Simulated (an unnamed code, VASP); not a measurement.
# Cross-check of NbRu between VASP and the unnamed code, part 2 of 2

One calculation is typed for both programs; each brings its own data sets. How far apart do they land? The cell is taken from a series of runs on this material, whose earlier steps may have relaxed, scaled, displaced or heated it; both programs get it as it stands.

VASP 6.6.1 and the unnamed code.

So far: Set-up; the unnamed code: relaxation of cell and atoms, PBEsol, pair 1.

**3. VASP: relaxation of cell and atoms, PBEsol, pair 1**

Level of this step: PBEsol; plane waves and PAW (Nb_sv, Ru_pv) (VASP).

The same cell, functional, mesh and smearing now go to VASP, with its own data sets.

Lines of VASP's logs that name or quote its potential files are left out.

Contents of INCAR:

```
SYSTEM = NbRu
PREC = Accurate
ENCUT = 500
EDIFF = 1E-07
NELM = 120
ISMEAR = 1
SIGMA = 0.2
LREAL = .FALSE.
ALGO = Normal
GGA = PS
NBANDS = 66
LASPH = .TRUE.
LORBIT = 11
LWAVE = .FALSE.
LCHARG = .FALSE.
ISIF = 3
IBRION = 2
NSW = 80
EDIFFG = -0.005
GGA_COMPAT = .FALSE.
NELMIN = 4
KPAR = 2
```

Contents of POSCAR:

```
NbRu
1.0
    3.1022200000     -6.5808770000      0.0000000000
    3.1022200000      6.5808770000      0.0000000000
    0.0000000000      0.0000000000      3.0398560000
Nb Ru
4 4
Direct
    0.0000000380      0.4999999620      0.0000000000
    0.4999999620      0.0000000380      0.0000000000
    0.2709014835      0.2709014835      0.0000000000
    0.7290985165      0.7290985165      0.0000000000
    0.6407566955      0.3592433045      0.5000000000
    0.1198924551      0.8801075449      0.5000000000
    0.8801075449      0.1198924551      0.5000000000
    0.3592433045      0.6407566955      0.5000000000
```

Contents of KPOINTS:

```
Automatic mesh
0
Gamma
6 6 12
0 0 0
```

PAW data sets: Nb_sv and Ru_pv (PBE family, release 64).

The run is started by

```console
$ mpirun -np 2 vasp_std
```

Numbers of over 12 decimals in the logs are rounded to 6 here.

Output:

```text
[banner, memory and clock lines left out]
running    2 mpi-ranks, on    1 nodes
 distrk:  each k-point on    1 cores,    2 groups
 distr:  one band on    1 cores,    1 groups

 POSCAR found type information on POSCAR NbRu
 POSCAR found :  2 types and       8 ions
|                                                                             |
|               ----> ADVICE to this user running VASP <----                  |
|                                                                             |
|     You enforced a specific xc type in the INCAR file but a different       |
|     [... a line on the potential file left out ...]
|     I HOPE YOU KNOW WHAT YOU ARE DOING!                                     |
|                                                                             |

 LDA part: xc-table for (Slater+PW92), standard interpolation
 POSCAR, INCAR and KPOINTS ok, starting setup
 FFT: planning ... GRIDC
 FFT: planning ... GRID_SOFT
 FFT: planning ... GRID
 WAVECAR not read
 entering main loop
       N       E                     dE             d eps       ncg     rms          rms(c)
DAV:   1     0.142859884384E+04    0.14286E+04   -0.61356E+04 12132   0.173E+03
DAV:   2     0.102111382001E+02   -0.14184E+04   -0.13838E+04 12810   0.659E+02
DAV:   3    -0.838320066419E+02   -0.94043E+02   -0.89845E+02 20104   0.135E+02
DAV:   4    -0.907960937330E+02   -0.69641E+01   -0.68366E+01 19616   0.327E+01
DAV:   5    -0.912314553551E+02   -0.43536E+00   -0.43251E+00 19288   0.783E+00    0.273E+01
DAV:   6    -0.867377448019E+02    0.44937E+01   -0.11560E+01 15232   0.186E+01    0.908E+00
DAV:   7    -0.874343199166E+02   -0.69658E+00   -0.11612E+01 19304   0.179E+01    0.104E+01
DAV:   8    -0.859868527911E+02    0.14475E+01   -0.52220E+00 15554   0.105E+01    0.271E+00
DAV:   9    -0.860114089198E+02   -0.24556E-01   -0.44172E-01 18632   0.322E+00    0.205E+00
DAV:  10    -0.860160954044E+02   -0.46865E-02   -0.92354E-02 16658   0.185E+00    0.456E-01
DAV:  11    -0.860193269299E+02   -0.32315E-02   -0.42685E-02 19152   0.102E+00    0.474E-01
DAV:  12    -0.860148252303E+02    0.45017E-02   -0.15949E-02 17856   0.643E-01    0.979E-02
DAV:  13    -0.860148719656E+02   -0.46735E-04   -0.11224E-03 19136   0.145E-01    0.606E-02
DAV:  14    -0.860148929662E+02   -0.21001E-04   -0.10151E-04 18190   0.590E-02    0.290E-02
DAV:  15    -0.860148918415E+02    0.11246E-05   -0.14313E-05 20152   0.187E-02    0.109E-02
DAV:  16    -0.860148927425E+02   -0.90093E-06   -0.19685E-06 16484   0.786E-03    0.258E-03
DAV:  17    -0.860148924949E+02    0.24755E-06   -0.26035E-07 10984   0.286E-03    0.862E-04
DAV:  18    -0.860148925154E+02   -0.20487E-07   -0.44860E-08  8480   0.150E-03
   1 F= -.86014893E+02 E0= -.86016883E+02  d E =-.860149E+02
[...]
2 F= -.86014350E+02 E0= -.86016293E+02  d E =0.542072E-03
[...]
3 F= -.86015016E+02 E0= -.86016992E+02  d E =-.123359E-03
[...]
4 F= -.86015046E+02 E0= -.86017024E+02  d E =-.302778E-04
 trial-energy change:   -0.000030  1 .order   -0.000031   -0.000046   -0.000015
 step:   1.2984(harm=  1.2984)  dis= 0.00136  next Energy=   -86.015050 (dE=-0.346E-04)
 bond charge predicted
       N       E                     dE             d eps       ncg     rms          rms(c)
DAV:   1    -0.860150318808E+02    0.14292E-04   -0.38863E-03 12906   0.476E-01    0.234E-02
DAV:   2    -0.860150526720E+02   -0.20791E-04   -0.29856E-04 12556   0.108E-01    0.139E-02
DAV:   3    -0.860150519503E+02    0.72172E-06   -0.24566E-05 19096   0.291E-02    0.980E-03
DAV:   4    -0.860150498526E+02    0.20977E-05   -0.72639E-06 16910   0.160E-02    0.442E-03
DAV:   5    -0.860150498655E+02   -0.12955E-07   -0.22861E-06 16196   0.929E-03    0.351E-03
DAV:   6    -0.860150496966E+02    0.16888E-06   -0.81262E-07 13620   0.598E-03    0.142E-03
DAV:   7    -0.860150496830E+02    0.13601E-07   -0.11714E-07  7370   0.215E-03
   5 F= -.86015050E+02 E0= -.86017028E+02  d E =-.338091E-04
 curvature:  -0.69 expect dE=-0.403E-05 dE for cont linesearch -0.203E-08
 trial: gam= 0.11414 g(F)=  0.257E-05 g(S)=  0.328E-05 ort =-0.409E-06 (trialstep = 0.948E+00)
 search vector abs. value=  0.650E-05
 reached required accuracy - stopping structural energy minimisation
```

Parts of OUTCAR (step 3):

```text
ion  position               nearest neighbor table
   1  0.000  0.500  0.000-   8 2.60   8 2.60   5 2.60   5 2.60   7 2.77   7 2.77   6 2.77   6 2.77

  LATTYP: Found a base centered orthorhombic cell.
 ALAT       =     6.2044400000
 B/A-ratio  =     2.1213443921
 C/A-ratio  =     0.4899484885

 Subroutine GETGRP returns: Found  8 space group operations
 (whereof  8 operations were pure point group operations)

The static configuration has the point symmetry D_2h.

 Found     91 irreducible k-points:

   k-points           NKPTS =     91   k-points in BZ     NKDIM =     91   number of bands    NBANDS=     66

   dimension x,y,z NGX =    54 NGY =   54 NGZ =   24
   dimension x,y,z NGXF=   108 NGYF=  108 NGZF=   48

   ENCUT  =  500.0 eV  36.75 Ry    6.06 a.u.  13.26 13.26  5.54*2*pi/ulx,y,z

   NELECT =     108.0000    total number of electrons

 k-points in reciprocal lattice and weights: Automatic mesh
   0.00000000  0.00000000  0.00000000       0.002
   0.16666667  0.00000000  0.00000000       0.009
   0.33333333  0.00000000  0.00000000       0.009
   0.50000000  0.00000000  0.00000000       0.005
   0.16666667  0.16666667  0.00000000       0.005
   0.33333333  0.16666667  0.00000000       0.009
   0.50000000  0.16666667  0.00000000       0.009
  -0.33333333  0.16666667  0.00000000       0.009
  -0.16666667  0.16666667  0.00000000       0.005
[...]
-0.33333333  0.33333333  0.50000000       0.005
   0.50000000  0.50000000  0.50000000       0.002

 average (electrostatic) potential at core
       1 -76.3183       2 -76.3183       3 -76.1328       4 -76.1328       5 -67.1744
       6 -67.1419       7 -67.1419       8 -67.1744

 E-fermi :  12.5685

 k-point     1 :       0.0000    0.0000    0.0000
  band No.  band energies     occupation
    ...
     53      11.7443      2.00000
     54      12.1425      2.01027
     55      12.3788      2.03786
     56      12.5459      1.19006
     57      12.5546      1.11735
     58      12.9449     -0.02296
     59      13.0286     -0.00538
     60      13.3172     -0.00000
     61      13.3510     -0.00000
     62      13.8244     -0.00000
    ...

 k-point     2 :       0.1667    0.0000    0.0000
  band No.  band energies     occupation
    ...
     52      11.2847      2.00000
     53      11.6280      2.00000
     54      12.0082      2.00054
     55      12.1289      2.00800
     56      12.5385      1.25066
     57      12.7687     -0.05048
     58      12.9977     -0.00971
     59      13.3140     -0.00000
     60      13.5448     -0.00000
     61      13.6878     -0.00000
    ...

 k-point     3 :       0.3333    0.0000    0.0000
  band No.  band energies     occupation
    ...
     52      11.1818      2.00000
     53      11.6508      2.00000
     54      11.9701      2.00020
     55      12.1668      2.01556
     56      12.5223      1.37947
     57      12.9833     -0.01250
     58      13.0077     -0.00808
     59      13.2279     -0.00003
     60      13.8145     -0.00000
     61      13.8277     -0.00000
    ...

  Total       -0.0057778      0.0190031     -0.0122531      0.0000000      0.0000000      0.0000000
  in kB       -0.0746637      0.2455698     -0.1583418      0.0000000      0.0000000      0.0000000
  external PRESSURE =       0.0041881 kB  Pullay stress =       0.0000000 kB

  energy-cutoff  :      500.00
  volume of cell :      123.98
      direct lattice vectors                 reciprocal lattice vectors
     3.101208066 -6.576429713  0.000000000     0.161227492 -0.076029095  0.000000000
     3.101208066  6.576429713  0.000000000     0.161227492  0.076029095  0.000000000
     0.000000000  0.000000000  3.039550310     0.000000000  0.000000000  0.328996035

 POSITION                                       TOTAL-FORCE (eV/Angst)
 -----------------------------------------------------------------------------------
      1.55060      3.28821      0.00000         0.000000      0.000000     -0.000000
      1.55060     -3.28821      0.00000         0.000000      0.000000     -0.000000
      1.68038      0.00000      0.00000        -0.003995      0.000000     -0.000000
      4.52204      0.00000      0.00000         0.003995      0.000000     -0.000000
      3.10121     -1.84970      1.51978         0.000000      0.002588      0.000000
      3.10121      4.99969      1.51978         0.000000      0.001998      0.000000
      3.10121     -4.99969      1.51978         0.000000     -0.001998     -0.000000
      3.10121      1.84970      1.51978         0.000000     -0.002588     -0.000000
 -----------------------------------------------------------------------------------
    total drift:                                0.000089     -0.000000      0.000000

  FREE ENERGIE OF THE ION-ELECTRON SYSTEM (eV)
  ---------------------------------------------------
  free  energy   TOTEN  =       -86.0150496830 eV

  energy  without entropy=      -86.0209836298  energy(sigma->0) =      -86.01702767

 reached required accuracy - stopping structural energy minimisation

 total charge
# of ion       s       p       d       tot
------------------------------------------
    1        2.241   6.060   2.381  10.682
    2        2.241   6.060   2.381  10.682
    3        2.219   6.032   2.362  10.613
    4        2.219   6.032   2.362  10.613
    5        0.430   6.279   6.104  12.813
    6        0.393   6.259   6.015  12.667
    7        0.393   6.259   6.015  12.667
    8        0.430   6.279   6.104  12.813
--------------------------------------------------
tot         10.566  49.260  33.723  93.550

[... 3 further parts left out ...]
```

CONTCAR:

```
NbRu
   1.00000000000000
     3.1012080658568415   -6.5764297132104685    0.0000000000000000
     3.1012080658568415    6.5764297132104685    0.0000000000000000
     0.0000000000000000    0.0000000000000000    3.0395503102745245
  Nb              Ru
     4     4
Direct
     0.0000000380000031    0.4999999619999969    0.0000000000000000
     0.4999999619999969    0.0000000380000031    0.0000000000000000
     0.2709236289885696    0.2709236289885696    0.0000000000000000
     0.7290763710114304    0.7290763710114304    0.0000000000000000
     0.6406312985408498    0.3593687014591502    0.5000000000000000
     0.1198784320309751    0.8801215679690250    0.5000000000000000
     0.8801215679690250    0.1198784320309751    0.5000000000000000
     0.3593687014591502    0.6406312985408498    0.5000000000000000
```

**4. Comparison**

Known differences besides the potentials themselves: the data sets hold 116 valence electrons in the unnamed code (on its PAW soft_1 files) and 108 in VASP; the cutoff is 420 eV in the unnamed code and 500 eV in VASP; the unnamed code makes its cores anew for this functional, VASP keeps those of its PBE data sets; the unnamed code adds a Pulay correction to the stress that steers its cell, VASP none. Total energies have different zeros and are not compared.

Both answers:

| quantity | unnamed code | VASP | difference |
| --- | --- | --- | --- |
| volume (Å³) | 124.12 | 123.98 | +0.11 % |
| edge a after relaxation, in the typed setting (Å) | 7.275 | 7.271 | +0.06 % |
| edge c after relaxation, in the typed setting (Å) | 3.040 | 3.040 | +0.02 % |

**5. The unnamed code: relaxation of cell and atoms, PBEsol, pair 2**

The relaxed volume is the usual yardstick between codes: in a stiff, nearly cubic crystal its relative difference is about their pressure difference at one cell divided by the bulk modulus.

The cell is taken from a series of runs on this material, whose earlier steps may have relaxed, scaled, displaced or heated it; both programs get it as it stands.

Contents of input.yaml:

```yaml
crystal:
  lattice:
    - [2.2088925895, 1.2753047312, 7.339359111]
    - [-2.2088925895, 1.2753047312, 7.339359111]
    - [0.0, -2.5506094623, 7.339359111]
  atoms:
    - { symbol: Nb, position: [0.8713647073, 0.8713647073, 0.8713647073] }
    - { symbol: Nb, position: [0.6207417871, 0.6207417871, 0.6207417871] }
    - { symbol: Nb, position: [0.3792582129, 0.3792582129, 0.3792582129] }
    - { symbol: Nb, position: [0.1286352927, 0.1286352927, 0.1286352927] }
    - { symbol: Ru, position: [0.2591001055, 0.2591001055, 0.2591001055] }
    - { symbol: Ru, position: [0.0, 0.0, 0.0] }
    - { symbol: Ru, position: [0.7408998945, 0.7408998945, 0.7408998945] }
    - { symbol: Ru, position: [0.5, 0.5, 0.5] }
kpoints:
  mp_grid: { grid: [9, 9, 9] }
hamiltonian:
  xc: pbesol
  pseudopotentials: { kind: paw, paw: { folder: soft_1 }, xc_functional: pbe }
scf:
  occupations: { method: methfessel_paxton, width: 0.2 }
output:
  forces: true
  stress: true
  eigenvalues: true
relax:
  adjacent_minimum: "off"
  f_tol: 0.001
  max_steps: 60
  cell: { stress_tol: 0.01 }
```

The run is started by

```console
$ dft run input.yaml --threads 4 --pin off --max-ram 10240MiB --backend cpu --events-out ev --progress --plain --runs-dir out
```

Output:

```text
[...]
- [0, -2.549916, 7.343247]
  atoms:
    - { symbol: Nb, position: [0.871417, 0.871417, 0.871417] }
    - { symbol: Nb, position: [0.620722, 0.620722, 0.620722] }
    - { symbol: Nb, position: [0.379278, 0.379278, 0.379278] }
    - { symbol: Nb, position: [0.128583, 0.128583, 0.128583] }
    - { symbol: Ru, position: [0.259127, 0.259127, 0.259127] }
    - { symbol: Ru, position: [0, 0, 0] }
    - { symbol: Ru, position: [0.740873, 0.740873, 0.740873] }
    - { symbol: Ru, position: [0.5, 0.5, 0.500000] }
[key lines of the parts left out:]
SCF converged after 5 iterations
Free energy (F): -41249.472501 eV
Fermi energy:    21.084384 eV
P = ⅓ Tr σ = 0.0007 GPa (0.007 kbar)
```

The job ended after 32 s (4 threads of AMD EPYC 9R14 (Zen 4), shared host; peak memory 0.95 GiB).

**6. VASP: relaxation of cell and atoms, PBEsol, pair 2**

The same cell, functional, mesh and smearing now go to VASP, with its own data sets.

INCAR is that of step 3.

Contents of POSCAR:

```
NbRu
1.0
    2.2088930000      1.2753050000      7.3393590000
   -2.2088930000      1.2753050000      7.3393590000
    0.0000000000     -2.5506090000      7.3393590000
Nb Ru
4 4
Direct
    0.8713646288      0.8713646288      0.8713649705
    0.6207417303      0.6207417303      0.6207419736
    0.3792581845      0.3792581845      0.3792583332
    0.1286352859      0.1286352859      0.1286353363
    0.2591000683      0.2591000683      0.2591001699
    0.0000000000      0.0000000000      0.0000000000
    0.7408998010      0.7408998010      0.7409000915
    0.4999999574      0.4999999574      0.5000001534
```

Contents of KPOINTS:

```
Automatic mesh
0
Gamma
9 9 9
0 0 0
```

The run is started by

```console
$ mpirun -np 2 vasp_std
```

Output:

```text
[banner, memory and clock lines left out]
running    2 mpi-ranks, on    1 nodes
[...]
[... a notice as in an earlier step ...]

 LDA part: xc-table for (Slater+PW92), standard interpolation
 POSCAR, INCAR and KPOINTS ok, starting setup
[...]
entering main loop
       N       E                     dE             d eps       ncg     rms          rms(c)
DAV:   1     0.142980705482E+04    0.14298E+04   -0.60832E+04 11332   0.173E+03
DAV:   2     0.919677749179E+01   -0.14206E+04   -0.13854E+04 12144   0.658E+02
DAV:   3    -0.839525320949E+02   -0.93149E+02   -0.89599E+02 18744   0.135E+02
DAV:   4    -0.905371156453E+02   -0.65846E+01   -0.64744E+01 18448   0.324E+01
[...]
DAV:  17    -0.858708042212E+02    0.52281E-06   -0.15376E-06 15840   0.701E-03    0.354E-03
DAV:  18    -0.858708044230E+02   -0.20186E-06   -0.87562E-08  8336   0.198E-03    0.150E-03
DAV:  19    -0.858708043789E+02    0.44081E-07   -0.41284E-08  7816   0.161E-03
   1 F= -.85870804E+02 E0= -.85868287E+02  d E =-.858708E+02
[... from here on, the cycles between the ionic steps are left out ...]
   2 F= -.85870219E+02 E0= -.85867737E+02  d E =0.585459E-03
   3 F= -.85870939E+02 E0= -.85868432E+02  d E =-.134974E-03
   4 F= -.85870940E+02 E0= -.85868432E+02  d E =-.135186E-03
   5 F= -.85870966E+02 E0= -.85868472E+02  d E =-.263834E-04
   6 F= -.85870970E+02 E0= -.85868484E+02  d E =-.308642E-04
[...]
reached required accuracy - stopping structural energy minimisation
```

Parts of OUTCAR (step 6):

```text
  Total        0.0075621      0.0075620     -0.0134979      0.0000000     -0.0000000      0.0000000
  in kB        0.0977729      0.0977729     -0.1745198      0.0000000     -0.0000000      0.0000000
  external PRESSURE =       0.0070087 kB  Pullay stress =       0.0000000 kB

 POSITION                                       TOTAL-FORCE (eV/Angst)
 -----------------------------------------------------------------------------------
      0.00000     -0.00000     19.18879         0.000000      0.000000      0.003895
      0.00000      0.00000     13.66844         0.000000      0.000000      0.001634
      0.00000      0.00000      8.35172        -0.000000     -0.000000     -0.001634
      0.00000      0.00000      2.83137        -0.000000     -0.000000     -0.003895
      0.00000     -0.00000      5.70461         0.000000     -0.000000     -0.000050
     -0.00000      0.00000      0.00000         0.000000     -0.000000     -0.000000
      0.00000      0.00000     16.31555        -0.000000      0.000000      0.000050
      0.00000      0.00000     11.01008        -0.000000     -0.000000      0.000000
 -----------------------------------------------------------------------------------
    total drift:                                0.000000      0.004936     -0.003982

  FREE ENERGIE OF THE ION-ELECTRON SYSTEM (eV)
  ---------------------------------------------------
  free  energy   TOTEN  =       -85.8709704292 eV

  energy  without entropy=      -85.8635097134  energy(sigma->0) =      -85.86848352

[... 1 part as in an earlier step ...]

[... 3 further parts left out ...]
[key lines of the parts left out:]
E-fermi :  12.6731
```

**7. Side by side**

What differs besides the data sets and the points named for the pairs above, as far as they apply: the data sets hold 116 valence electrons in the unnamed code (on its PAW soft_1 files) and 108 in VASP. Total energies have different zeros and are not compared.

Both answers:

```csv
quantity,unnamed code,VASP,difference
volume (Å³),124.05,123.92,+0.11 %
"edge a after relaxation, in the typed setting (Å)",7.773,7.770,+0.04 %
```

**8. Outcome**

| Property | Result |
| --- | --- |
| difference in volume (relaxation of cell and atoms, PBEsol, pair 1) | 0.11 % |
| difference in volume (relaxation of cell and atoms, PBEsol, pair 2) | 0.11 % |

What this shows: The difference in volume is 0.11 % (relaxation of cell and atoms, PBEsol, pair 1), within the 1.2 % picked in this series as the mark of a large difference, as far as the stopping tolerances let one tell. The data sets hold unlike numbers of valence electrons (116 in the unnamed code and 108 in VASP), so part of the differences may come from the potentials. Such differences can come from data sets, numerical settings and the points named under the comparisons, not from the functional's error against experiment.

[Lines on the potential files, build, host, timing and source positions are cut from VASP's logs without a mark.]

[Logs are printed without paths, hosts, clocks, repeated set-up lines and the standing remarks that a program may print on its own settings, such as how far it seeks lower states.]

[Hosts, paths, dates, database ids (printed as entryN), source tags and the programs' standing remarks are cut or masked in the printed files.]

[VASP runs that did not converge can be left out without a line of their own.]
